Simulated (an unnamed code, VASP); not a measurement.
# BeTe: VASP beside the unnamed code, part 2 of 2

Aim: how closely do two programs agree when they are given the same cell, functional and k mesh? The cell is taken from a series of VASP runs on this material, whose earlier steps may have relaxed, scaled or displaced it; both programs get it as it stands.

VASP 6.6.1 and the unnamed code.

So far: The structure; the unnamed code: band structure, r2SCAN-EpsX with an exact-exchange share of 0.133; VASP: band structure, r2SCAN-EpsX with an exact-exchange share of 0.133.

### 4. Comparison

Known differences besides the potentials themselves: exact exchange at q = 0 is treated differently, which shows on coarse meshes; VASP keeps PBE cores, the unnamed code makes them for the functional; the data sets hold 18 valence electrons in the unnamed code (default PAW (the set named soft_2) files) and 8 in VASP; the cutoff is 500 eV in the unnamed code and 350 eV in VASP; VASP takes a coarser grid for exact exchange (PRECFOCK = Fast). Total energies have different zeros and are not compared.

Both answers:

```tsv
quantity	unnamed code	VASP	difference
gap over the path points (eV)	3.007	3.002	+0.005
```

Levels at points of the path, from each program's valence-band top (eV; 3 filled, then empty):

```tsv
k (reciprocal lattice)	unnamed code	VASP
0.000 0.000 0.000	0.00 0.00 0.00 4.76 4.76 4.76	0.00 0.00 0.00 4.76 4.76 4.76
0.500 0.000 0.500	-5.54 -2.81 -2.81 3.01 3.68 11.42	-5.53 -2.81 -2.81 3.00 3.69 11.39
0.500 0.222 0.722	-5.01 -3.87 -3.36 5.96 6.47 7.42	-5.01 -3.87 -3.36 5.96 6.46 7.40
0.403 0.347 0.750	-5.14 -4.09 -2.48 3.96 6.51 9.03	-5.14 -4.09 -2.48 3.96 6.50 9.02
0.125 0.125 0.250	-2.41 -1.31 -0.28 5.16 5.25 5.59	-2.41 -1.31 -0.27 5.13 5.25 5.59
0.278 0.278 0.278	-3.97 -0.80 -0.80 4.40 5.75 5.75	-3.97 -0.80 -0.80 4.38 5.75 5.75
0.556 0.389 0.556	-5.68 -2.57 -1.61 4.62 6.33 6.82	-5.68 -2.57 -1.61 4.61 6.32 6.80
0.583 0.250 0.667	-5.12 -4.07 -2.61 4.20 6.53 8.73	-5.12 -4.07 -2.61 4.19 6.53 8.71
0.500 0.306 0.694	-5.07 -3.94 -2.89 5.89 6.23 7.83	-5.06 -3.94 -2.89 5.89 6.21 7.82
0.486 0.486 0.528	-5.94 -1.31 -1.22 4.30 5.74 5.85	-5.94 -1.31 -1.22 4.28 5.73 5.84
```

Among the levels compared at these points, filled levels agree within 4 meV and empty ones within 26 meV.

### 5. VASP: band structure, HSE06, spin-orbit coupling

The same path points are solved in both programs, so levels can be compared one by one.

The run reads the wave functions of an earlier VASP run, which isn't shown here.

Contents of INCAR:

```
SYSTEM = BeTe
PREC = Accurate
ENCUT = 350
EDIFF = 1E-06
NELM = 100
ISMEAR = 0
SIGMA = 0.03
LREAL = .FALSE.
ALGO = Normal
LHFCALC = .TRUE.
AEXX = 0.25
GGA = PE
HFSCREEN = 0.2
LASPH = .TRUE.
LNONCOLLINEAR = .TRUE.
MAGMOM = 0 0 0 0 0 0
NBANDS = 20
GGA_COMPAT = .FALSE.
LSORBIT = .TRUE.
PRECFOCK = Fast
LORBIT = 11
LWAVE = .FALSE.
LCHARG = .FALSE.
KPAR = 4
```

Contents of POSCAR:

```
BeTe
1.0
    0.0000000000      2.8314587876      2.8314587876
    2.8314587876      0.0000000000      2.8314587876
    2.8314587876      2.8314587876      0.0000000000
Te Be
1 1
Direct
    0.2500000000      0.2500000000      0.2500000000
    0.0000000000      0.0000000000      0.0000000000
```

Contents of KPOINTS:

```
Automatic mesh
0
Gamma
4 4 4
0 0 0
```

Contents of KPOINTS_OPT:

```
Line mode
10
Line-mode
Reciprocal
  0.00000000   0.00000000   0.00000000 GAMMA
  0.50000000   0.00000000   0.50000000 X

  0.50000000   0.00000000   0.50000000 X
  0.50000000   0.25000000   0.75000000 W

  0.50000000   0.25000000   0.75000000 W
  0.37500000   0.37500000   0.75000000 K

  0.37500000   0.37500000   0.75000000 K
  0.00000000   0.00000000   0.00000000 GAMMA

  0.00000000   0.00000000   0.00000000 GAMMA
  0.50000000   0.50000000   0.50000000 L

  0.50000000   0.50000000   0.50000000 L
  0.62500000   0.25000000   0.62500000 U

  0.62500000   0.25000000   0.62500000 U
  0.50000000   0.25000000   0.75000000 W

  0.50000000   0.25000000   0.75000000 W
  0.50000000   0.50000000   0.50000000 L

  0.50000000   0.50000000   0.50000000 L
  0.37500000   0.37500000   0.75000000 K

  0.62500000   0.25000000   0.62500000 U
  0.50000000   0.00000000   0.50000000 X
```

Potentials, in the order of the species: Te and Be (PBE family, release 64).

The run is started by

```console
$ mpirun -np 4 vasp_ncl
```

Numbers of over 12 decimals in the logs are rounded to 6 here.

Log:

```text
[banner, memory and clock lines left out]
running    4 mpi-ranks, on    1 nodes
[...]
LDA part: xc-table for (Slater+PW92), standard interpolation
 found WAVECAR, reading the header
 POSCAR, INCAR and KPOINTS ok, starting setup
[...]
reading WAVECAR
 the WAVECAR file was read successfully
 initial charge from wavefunction
 entering main loop
       N       E                     dE             d eps       ncg     rms          rms(c)
DAV:   1    -0.877678079823E+01   -0.87768E+01   -0.11905E+00   428   0.764E+00    0.107E+01
DAV:   2    -0.878376331266E+01   -0.69825E-02   -0.22444E-02   476   0.149E+00    0.698E+00
DAV:   3    -0.878342505952E+01    0.33825E-03   -0.60793E-04   564   0.153E-01    0.430E+00
DAV:   4    -0.878333297661E+01    0.92083E-04   -0.79919E-05   508   0.613E-02    0.256E+00
[...]
DAV:  12    -0.878341073251E+01   -0.19353E-05   -0.58485E-08   288   0.182E-03    0.407E-02
DAV:  13    -0.878341179898E+01   -0.10665E-05   -0.24884E-08   244   0.124E-03    0.242E-02
DAV:  14    -0.878341242845E+01   -0.62946E-06   -0.11043E-08   248   0.887E-04
   1 F= -.87834124E+01 E0= -.87834124E+01  d E =-.552786E-13  mag=     0.0000     0.0000     0.0000
 Start KPOINTS_OPT (optional k-point list driver)
k-point batch [1-10\100]
       N       E                     dE             ncg
DAV:   1     0.283278740354E+03   -0.76038E+03      400
DAV:   2     0.104477409403E+02   -0.27283E+03      496
DAV:   3    -0.155396893885E+02   -0.25987E+02      552
DAV:   4    -0.162153711308E+02   -0.67568E+00      564
DAV:   5    -0.162215527574E+02   -0.61816E-02      516
DAV:   6    -0.162216009979E+02   -0.48241E-04      588
DAV:   7    -0.162216015810E+02   -0.58306E-06      424
[...]
k-point batch [91-100\100]
       N       E                     dE             ncg
DAV:   1     0.146510499134E+03   -0.21795E+04      400
DAV:   2    -0.853317778105E+02   -0.23184E+03      516
DAV:   3    -0.100653340705E+03   -0.15322E+02      560
DAV:   4    -0.101131615266E+03   -0.47827E+00      600
DAV:   5    -0.101135874154E+03   -0.42589E-02      540
DAV:   6    -0.101135909231E+03   -0.35077E-04      624
DAV:   7    -0.101135909830E+03   -0.59883E-06      468
```

Parts of OUTCAR (step 5):

```text
 POSITION                                       TOTAL-FORCE (eV/Angst)
 -----------------------------------------------------------------------------------
      1.41573      1.41573      1.41573         0.000000      0.000000      0.000000
      0.00000      0.00000      0.00000        -0.000000     -0.000000     -0.000000
 -----------------------------------------------------------------------------------
    total drift:                                0.000000      0.000001      0.000000

  FREE ENERGIE OF THE ION-ELECTRON SYSTEM (eV)
  ---------------------------------------------------
  free  energy   TOTEN  =        -8.7834124284 eV

  energy  without entropy=       -8.7834124284  energy(sigma->0) =       -8.78341243

 magnetization (x)
# of ion       s       p       d       tot
------------------------------------------
    1        0.000  -0.000   0.000   0.000
    2        0.000   0.000   0.000   0.000
--------------------------------------------------
tot          0.000   0.000   0.000   0.000

 magnetization (y)
# of ion       s       p       d       tot
------------------------------------------
    1        0.000   0.000   0.000   0.000
    2        0.000   0.000   0.000   0.000
--------------------------------------------------
tot          0.000   0.000   0.000   0.000

 magnetization (z)
# of ion       s       p       d       tot
------------------------------------------
    1        0.000  -0.000  -0.000  -0.000
    2        0.000   0.000   0.000   0.000
--------------------------------------------------
tot          0.000  -0.000  -0.000   0.000

[... 1 part as in an earlier step ...]

[... 2 further parts left out ...]
[key lines of the parts left out:]
E-fermi :   4.8665
```

### 6. The unnamed code: band structure, HSE06, spin-orbit coupling

The same cell, functional, mesh and smearing now go to the unnamed code, which takes its cutoff from its data sets.

The cell is taken from a series of VASP runs on this material, whose earlier steps may have relaxed, scaled or displaced it; both programs get it as it stands.

Contents of input.yaml:

```yaml
crystal:
  lattice:
    - [0.0, 2.8314587876, 2.8314587876]
    - [2.8314587876, 0.0, 2.8314587876]
    - [2.8314587876, 2.8314587876, 0.0]
  atoms:
    - { symbol: Te, position: [0.25, 0.25, 0.25] }
    - { symbol: Be, position: [0.0, 0.0, 0.0] }
hamiltonian:
  xc: { exchange: pbe, correlation: pbe, exx: { coeff: 0.25, omega: 0.2 } }
  pseudopotentials: { kind: paw_fr }
magnetization:
  noncollinear: true
  spin_orbit: true
kpoints:
  mp_grid: { grid: [4, 4, 4] }
  band_path:
    path:
      - [0.0, 0.0, 0.0]
      - [0.5, 0.0, 0.5]
      - [0.5, 0.22222, 0.72222]
      - [0.40278, 0.34722, 0.75]
      - [0.125, 0.125, 0.25]
      - [0.27778, 0.27778, 0.27778]
      - [0.55556, 0.38889, 0.55556]
      - [0.58333, 0.25, 0.66667]
      - [0.5, 0.30556, 0.69444]
      - [0.48611, 0.48611, 0.52778]
      - [0.625, 0.25, 0.625]
      - [0.5, 0.0, 0.5]
    npoints: 1
scf:
  occupations: { method: gaussian, width: 0.03 }
  n_extra_bands: 14
output:
  forces: true
  stress: true
  eigenvalues: true
```

The run is started by

```console
$ dft run input.yaml --threads 4 --pin off --max-ram 9216MiB --backend cpu --events-out ev --progress --plain --runs-dir out
```

Log:

```text
[...]
non-collinear run that drives no moment, with spin-orbit: no starting moment large enough to seed its density (crystal.atoms[].spin), no starting occupations that ask for one, no magnetisation constraint and no magnetic field, so the semilocal B_xc is pinned to zero
Crystal: 2 atoms, lattice volume = 45.401 Å³
[...]
k-point 0: bands = [... 14 lower, 7.0455, 7.0455, 7.0455, 7.0455, 11.1973, 11.1973, 11.2727, 11.2727, ... 10 higher]
  k-point 1: bands = [... 14 lower, 5.7577, 5.7577, 6.3096, 6.3105, 10.8970, 10.8970, 12.0986, 12.0986, ... 10 higher]
  k-point 2: bands = [... 14 lower, 5.2561, 5.2561, 5.7994, 5.7994, 10.6301, 10.6301, 12.2109, 12.2109, ... 10 higher]
  k-point 7: bands = [... 14 lower, 2.5173, 3.0130, 3.3830, 3.4453, 12.7908, 12.8252, 13.2343, 13.2576, ... 10 higher]
[key lines of the parts left out:]
Magnetization: |M| = 0.0000 μB,  M = (+0.0000, +0.0000, +0.0000) μB
Free energy (F): -7075.996294 eV
Fermi energy:    8.256327 eV
P = ⅓ Tr σ = -0.5934 GPa (-5.934 kbar)
```

The job ended after 59 s (4 threads of Intel Xeon Platinum 8488C (Sapphire Rapids), shared host; peak memory 0.98 GiB; 3.5 min of CPU time).

### 7. Side by side

What differs besides the data sets and the points named for the pairs above, as far as they apply: spin-orbit coupling enters by fully relativistic files in the unnamed code and inside the spheres in VASP; the data sets hold 18 valence electrons in the unnamed code (fully relativistic PAW (standard-fr) files) and 8 in VASP; the cutoff is 420 eV in the unnamed code and 350 eV in VASP. Total energies have different zeros and are not compared.

Compared:

```tsv
quantity	unnamed code	VASP	difference
gap over the path points (eV)	2.422	2.418	+0.004
```

Levels at points of the path, from each program's valence-band top (eV; 6 filled, then empty):

```tsv
k (reciprocal lattice)	unnamed code	VASP
0.000 0.000 0.000	-1.00 -1.00 0.00 0.00 0.00 0.00 4.15 4.15 4.23 4.23 4.23 4.23	-0.92 -0.92 0.00 0.00 0.00 0.00 4.18 4.18 4.22 4.22 4.24 4.24
0.500 0.000 0.500	-5.90 -5.90 -3.34 -3.34 -2.91 -2.91 2.42 2.42 3.12 3.12 10.49 10.49	-5.88 -5.88 -3.30 -3.30 -2.91 -2.91 2.42 2.42 3.14 3.14 10.53 10.53
0.500 0.222 0.722	-5.52 -5.21 -4.46 -4.00 -3.65 -3.58 5.33 5.36 5.83 5.89 6.73 6.76	-5.49 -5.20 -4.42 -4.00 -3.63 -3.57 5.34 5.36 5.83 5.90 6.71 6.73
0.403 0.347 0.750	-5.63 -5.38 -4.58 -4.25 -2.80 -2.75 3.35 3.40 5.84 5.95 8.27 8.40	-5.59 -5.37 -4.55 -4.25 -2.78 -2.73 3.36 3.40 5.85 5.95 8.28 8.39
0.125 0.125 0.250	-2.88 -2.77 -1.72 -1.56 -0.54 -0.52 4.53 4.54 4.66 4.68 4.98 5.07	-2.85 -2.75 -1.70 -1.54 -0.53 -0.51 4.47 4.48 4.68 4.70 5.00 5.09
0.278 0.278 0.278	-4.33 -4.33 -1.39 -1.39 -0.84 -0.83 3.80 3.80 5.12 5.12 5.22 5.24	-4.32 -4.32 -1.34 -1.34 -0.83 -0.83 3.75 3.75 5.15 5.15 5.23 5.24
0.556 0.389 0.556	-6.07 -6.02 -3.00 -2.87 -1.89 -1.87 4.02 4.03 5.68 5.72 6.23 6.23	-6.05 -6.00 -2.97 -2.85 -1.88 -1.86 4.01 4.02 5.67 5.70 6.24 6.24
0.583 0.250 0.667	-5.61 -5.36 -4.57 -4.23 -2.94 -2.87 3.58 3.64 5.87 5.97 7.98 8.11	-5.58 -5.35 -4.53 -4.22 -2.92 -2.85 3.59 3.64 5.88 5.97 7.98 8.09
0.500 0.306 0.694	-5.56 -5.29 -4.47 -4.09 -3.23 -3.10 5.23 5.32 5.57 5.66 7.14 7.18	-5.52 -5.28 -4.43 -4.08 -3.21 -3.09 5.25 5.34 5.55 5.63 7.13 7.17
0.486 0.486 0.528	-6.31 -6.30 -1.88 -1.84 -1.32 -1.32 3.68 3.70 5.14 5.16 5.28 5.29	-6.29 -6.28 -1.83 -1.80 -1.32 -1.32 3.63 3.65 5.16 5.18 5.29 5.29
```

Among the levels compared at these points, filled levels agree within 81 meV and empty ones within 59 meV.

### 8. Results

| Item | Value |
| --- | --- |
| difference in gap over the path points (band structure, r2SCAN-EpsX with an exact-exchange share of 0.133) | 0.0047 eV |
| difference in gap over the path points (band structure, HSE06, spin-orbit coupling) | 0.0040 eV |

What this shows: The difference in gap over the path points is 0.0047 eV (band structure, r2SCAN-EpsX with an exact-exchange share of 0.133), within the 0.08 eV picked in this series as the mark of a large difference. How closely two codes agree says nothing of how well the functional describes the real material.

[Lines on the potential files, build, host, timing and source positions are cut from VASP's logs without a mark.]

[Logs are printed without paths, hosts, clocks, repeated set-up lines and the standing remarks that a program may print on its own settings, such as how far it seeks lower states.]

[Hosts, paths, dates, database ids (printed as entryN), source tags and the programs' standing remarks are cut or masked in the printed files.]
